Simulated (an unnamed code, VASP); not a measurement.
# Cross-check of MoSe2 between VASP and the unnamed code, part 2 of 2

One calculation is typed for both programs; each brings its own data sets. How far apart do they land? Of the first pair: The structure shown is the start of the unnamed-code relaxation below; VASP solves that cell, so the two are compared at the walk's first step.

VASP 6.6.1 and the unnamed code.

So far: The starting structure; the unnamed code: relaxation, PBE with D3(BJ); VASP: single point, PBE with D3(BJ), start cell, pair 1.

## (3) VASP: single point, PBE with D3(BJ), start cell, pair 1 (continued)

Level of this step: PBE with D3(BJ), no spin polarisation; plane waves and PAW (Se, Mo_sv) (VASP).

Numbers of over 12 decimals in the logs are rounded to 6 here.

From OUTCAR (step 3):

```text
ion  position               nearest neighbor table
   1  0.333  0.667  0.688-   5 2.49   5 2.49   5 2.49
   2  0.333  0.667  0.563-   5 2.49   5 2.49   5 2.49
   3  0.667  0.333  0.437-   6 2.49   6 2.49   6 2.49
   4  0.667  0.333  0.312-   6 2.49   6 2.49   6 2.49
   5  0.667  0.333  0.626-   2 2.49   2 2.49   1 2.49   1 2.49   2 2.49   1 2.49
   6  0.333  0.667  0.374-   3 2.49   3 2.49   4 2.49   4 2.49   3 2.49   4 2.49

  LATTYP: Found a hexagonal cell.
 ALAT       =     3.2880000000
 C/A-ratio  =     7.8086982968

 Subroutine GETGRP returns: Found 12 space group operations
 (whereof 12 operations were pure point group operations)

The static configuration has the point symmetry D_3d.

 Found     19 irreducible k-points:

   k-points           NKPTS =     19   k-points in BZ     NKDIM =     19   number of bands    NBANDS=     32

   dimension x,y,z NGX =    24 NGY =   24 NGZ =  168
   dimension x,y,z NGXF=    48 NGYF=   48 NGZF=  336

   ENCUT  =  400.0 eV  29.40 Ry    5.42 a.u.   5.36  5.36 41.87*2*pi/ulx,y,z

   NELECT =      52.0000    total number of electrons

 k-points in reciprocal lattice and weights: Automatic mesh
   0.00000000  0.00000000  0.00000000       0.007
   0.08333333  0.00000000  0.00000000       0.042
   0.16666667  0.00000000  0.00000000       0.042
   0.25000000  0.00000000  0.00000000       0.042
   0.33333333  0.00000000  0.00000000       0.042
   0.41666667  0.00000000  0.00000000       0.042
   0.50000000  0.00000000  0.00000000       0.021
   0.08333333  0.08333333  0.00000000       0.042
   0.16666667  0.08333333  0.00000000       0.083
[...]
0.33333333  0.25000000  0.00000000       0.083
   0.33333333  0.33333333  0.00000000       0.014

 average (electrostatic) potential at core
       1 -57.7175       2 -57.7319       3 -57.7319       4 -57.7175       5 -81.1176
       6 -81.1176

 E-fermi :   1.2558

 k-point     1 :       0.0000    0.0000    0.0000
  band No.  band energies     occupation
    ...
     22      -0.9463      2.00000
     23      -0.9463      2.00000
     24      -0.8235      2.00000
     25       0.0722      2.00000
     26       0.7317      2.00000
     27       3.3210      0.00000
     28       3.3210      0.00000
     29       3.3494      0.00000
     30       3.3494      0.00000
     31       3.6516      0.00000
    ...

 k-point     2 :       0.0833    0.0000    0.0000
  band No.  band energies     occupation
    ...
     22      -1.1052      2.00000
     23      -0.8234      2.00000
     24      -0.4429      2.00000
     25       0.0589      2.00000
     26       0.6150      2.00000
     27       3.0779      0.00000
     28       3.0849      0.00000
     29       3.2721      0.00000
     30       3.3450      0.00000
     31       3.4353      0.00000
    ...

 k-point     3 :       0.1667    0.0000    0.0000
  band No.  band energies     occupation
    ...
     22      -1.4830      2.00000
     23      -0.7969      2.00000
     24      -0.3764      2.00000
     25      -0.0755      2.00000
     26       0.1912      2.00000
     27       2.5658      0.00000
     28       2.7452      0.00000
     29       2.7928      0.00000
     30       3.0916      0.00000
     31       3.0987      0.00000
    ...

 Edisp (eV)   -2.45118

  Total       2.03718     2.03718     6.53500     0.00000     0.00000     0.00000
  in kB      13.57796    13.57796    43.55632     0.00000     0.00000     0.00000
  external pressure =       23.57 kB  Pullay stress =        0.00 kB

  energy-cutoff  :      400.00
  volume of cell :      240.38
      direct lattice vectors                 reciprocal lattice vectors
     3.288000000  0.000000000  0.000000000     0.304136253  0.175593118  0.000000000
    -1.644000000  2.847492000  0.000000000     0.000000000  0.351186237  0.000000000
     0.000000000  0.000000000 25.675000000     0.000000000  0.000000000  0.038948393

 POSITION                                       TOTAL-FORCE (eV/Angst)
 -----------------------------------------------------------------------------------
     -0.00000      1.89833     17.67500        -0.000000      0.000000      1.108206
     -0.00000      1.89833     14.45000         0.000000      0.000000     -1.162347
      1.64400      0.94916     11.22500        -0.000000     -0.000000      1.162347
      1.64400      0.94916      8.00000         0.000000     -0.000000     -1.108206
      1.64400      0.94916     16.06250        -0.000000      0.000000     -0.027762
     -0.00000      1.89833      9.61250         0.000000     -0.000000      0.027762
 -----------------------------------------------------------------------------------
    total drift:                                0.000000      0.000000     -0.000000

  FREE ENERGIE OF THE ION-ELECTRON SYSTEM (eV)
  ---------------------------------------------------
  free  energy   TOTEN  =       -42.2065119690 eV

  energy  without entropy=      -42.2065119690  energy(sigma->0) =      -42.20651197

 total charge
# of ion       s       p       d       tot
------------------------------------------
    1        1.477   2.358   0.069   3.905
    2        1.479   2.357   0.071   3.906
    3        1.479   2.357   0.071   3.906
    4        1.477   2.358   0.069   3.905
    5        2.285   6.203   4.015  12.503
    6        2.285   6.203   4.015  12.503
--------------------------------------------------
tot         10.483  21.836   8.311  40.629

[... 3 further parts left out ...]
```

This run has no spin polarisation, so a moment on Mo, if there is one, isn't seen.

## (4) Comparison

Known differences besides the potentials themselves: the data sets hold 92 valence electrons in the unnamed code (on its default PAW (the set named soft_2) files) and 52 in VASP; the cutoff is 420 eV in the unnamed code and 400 eV in VASP. Total energies have different zeros and are not compared.

Forces (eV/Å; atoms numbered as in POSCAR):

| atom | unnamed code x, y, z | VASP x, y, z |
| --- | --- | --- |
| Se1 | 0.000, 0.000, 1.063 | 0.000, 0.000, 1.108 |
| Se2 | 0.000, 0.000, -1.117 | 0.000, 0.000, -1.162 |
| Se3 | 0.000, 0.000, 1.117 | 0.000, 0.000, 1.162 |
| Se4 | 0.000, 0.000, -1.063 | 0.000, 0.000, -1.108 |
| Mo5 | 0.000, 0.000, -0.028 | 0.000, 0.000, -0.028 |
| Mo6 | 0.000, 0.000, 0.028 | 0.000, 0.000, 0.028 |

The forces differ by 21 meV/Å r.m.s., which is 4.0 % of the r.m.s. force of 0.535 eV/Å (both taken over all components). Where the cell holds vacuum, a pressure given here is an average over it and none of the material.

## (5) the unnamed code: relaxation, PBE with D3(BJ)

This run makes the geometry at which the two programs are then compared.

The structure compared here is the end of the unnamed-code relaxation.

This is the run of step 2 again, met here at its other cell.

## (6) VASP: single point, PBE with D3(BJ), cell relaxed in part, pair 2

The same cell, functional, mesh and smearing now go to VASP, with its own data sets.

INCAR

```
SYSTEM = MoSe2
PREC = Accurate
ENCUT = 500
EDIFF = 1E-06
NELM = 120
ISMEAR = -1
SIGMA = 0.02
LREAL = .FALSE.
ALGO = Normal
GGA = PE
IVDW = 12
NBANDS = 32
LASPH = .TRUE.
LORBIT = 11
LWAVE = .FALSE.
LCHARG = .FALSE.
ISIF = 2
GGA_COMPAT = .FALSE.
EFERMI = MIDGAP
KPAR = 2
```

POSCAR

```
MoSe2
1.0
    3.2803160407      0.0000000000      0.0000000000
   -1.6401580203      2.8408370237      0.0000000000
    0.0000000000      0.0000000000     25.6750000000
Se Mo
4 2
Direct
    0.3333333333      0.6666666667      0.6894310172
    0.3333333333      0.6666666667      0.5589874278
    0.6666666667      0.3333333333      0.4410125722
    0.6666666667      0.3333333333      0.3105689828
    0.6666666667      0.3333333333      0.6242040383
    0.3333333333      0.6666666667      0.3757959617
```

KPOINTS

```
Automatic mesh
0
Gamma
12 12 1
0 0 0
```

PAW data sets: Se and Mo_sv (PBE family, release 64).

The run is started by

```bash
> mpirun -np 2 vasp_std
```

Output:

```text
[... set-up lines as in an earlier step ...]
 entering main loop
       N       E                     dE             d eps       ncg     rms          rms(c)
DAV:   1     0.413578562500E+03    0.41358E+03   -0.26982E+04  1536   0.134E+03
DAV:   2    -0.132588272816E+02   -0.42684E+03   -0.41768E+03  1576   0.316E+02
DAV:   3    -0.410617277368E+02   -0.27803E+02   -0.27493E+02  1536   0.719E+01
DAV:   4    -0.418460527762E+02   -0.78433E+00   -0.78033E+00  1576   0.118E+01
[...]
DAV:  21    -0.398879148533E+02   -0.11779E-04   -0.86329E-07  1064   0.182E-03    0.563E-04
DAV:  22    -0.398879177201E+02   -0.28668E-05   -0.16196E-07   896   0.915E-04    0.170E-04
DAV:  23    -0.398879182911E+02   -0.57105E-06   -0.35237E-08   776   0.362E-04
   1 F= -.42351563E+02 E0= -.42351563E+02  d E =-.433653E-13
```

From OUTCAR (step 6):

```text
 Edisp (eV)   -2.46365

  Total       0.13113     0.13113     0.21073     0.00000     0.00000     0.00000
  in kB       0.87809     0.87809     1.41115     0.00000     0.00000     0.00000
  external pressure =        1.06 kB  Pullay stress =        0.00 kB

 POSITION                                       TOTAL-FORCE (eV/Angst)
 -----------------------------------------------------------------------------------
     -0.00000      1.89389     17.70114         0.000000      0.000000      0.035692
     -0.00000      1.89389     14.35200         0.000000      0.000000     -0.035749
      1.64016      0.94695     11.32300        -0.000000      0.000000      0.035749
      1.64016      0.94695      7.97386         0.000000      0.000000     -0.035692
      1.64016      0.94695     16.02644         0.000000     -0.000000     -0.000020
     -0.00000      1.89389      9.64856        -0.000000      0.000000      0.000020
 -----------------------------------------------------------------------------------
    total drift:                               -0.000000      0.000000     -0.000000

  FREE ENERGIE OF THE ION-ELECTRON SYSTEM (eV)
  ---------------------------------------------------
  free  energy   TOTEN  =       -42.3515634822 eV

  energy  without entropy=      -42.3515634822  energy(sigma->0) =      -42.35156348

[... 1 part as in an earlier step ...]

[... 2 further parts left out ...]
[key lines of the parts left out:]
E-fermi :   1.2674
```

## (7) Differences

What differs besides the data sets and the points named for the pairs above, as far as they apply: the data sets hold 92 valence electrons in the unnamed code (on its default PAW (the set named soft_2) files) and 52 in VASP; the cutoff is 420 eV in the unnamed code and 500 eV in VASP; the unnamed code's pressure holds a Pulay correction, VASP's none. Total energies have different zeros and are not compared.

Compared:

| quantity | unnamed code | VASP | difference |
| --- | --- | --- | --- |
| pressure (GPa) | -0.02 | 0.11 | -0.13 |
| gap on the k mesh (eV) | 1.121 | 1.117 | +0.003 |

The largest component of a force difference here is 37 meV/Å. A gap on the mesh is an upper bound, since the band edges may lie between its points. Where the cell holds vacuum, a pressure given here is an average over it and none of the material.

## (8) Outcome

```
r.m.s. force difference (single point, PBE with D3(BJ), start cell, pair 1)           : 4.0 % of the r.m.s. force
r.m.s. force difference (single point, PBE with D3(BJ), cell relaxed in part, pair 2) : 17 meV/Å
```

What this shows: The r.m.s. force difference is 17 meV/Å (single point, PBE with D3(BJ), cell relaxed in part, pair 2), beyond the 12 meV/Å picked in this series as the mark of a large difference. The data sets hold unlike numbers of valence electrons (92 in the unnamed code and 52 in VASP), so part of the differences may come from the potentials. What causes the difference of the single point, PBE with D3(BJ), start cell, pair 1 pair stays open here. What causes the difference of the single point, PBE with D3(BJ), cell relaxed in part, pair 2 pair stays open here. Such differences can come from data sets, numerical settings and the points named under the comparisons, not from the functional's error against experiment.

[Lines on the potential files, build, host, timing and source positions are cut from VASP's logs without a mark.]

[Logs are printed without paths, hosts, clocks, repeated set-up lines and the standing remarks that a program may print on its own settings, such as how far it seeks lower states.]

[Hosts, paths, dates, database ids (printed as entryN), source tags and the programs' standing remarks are cut or masked in the printed files.]

[VASP runs that did not converge can be left out without a line of their own.]
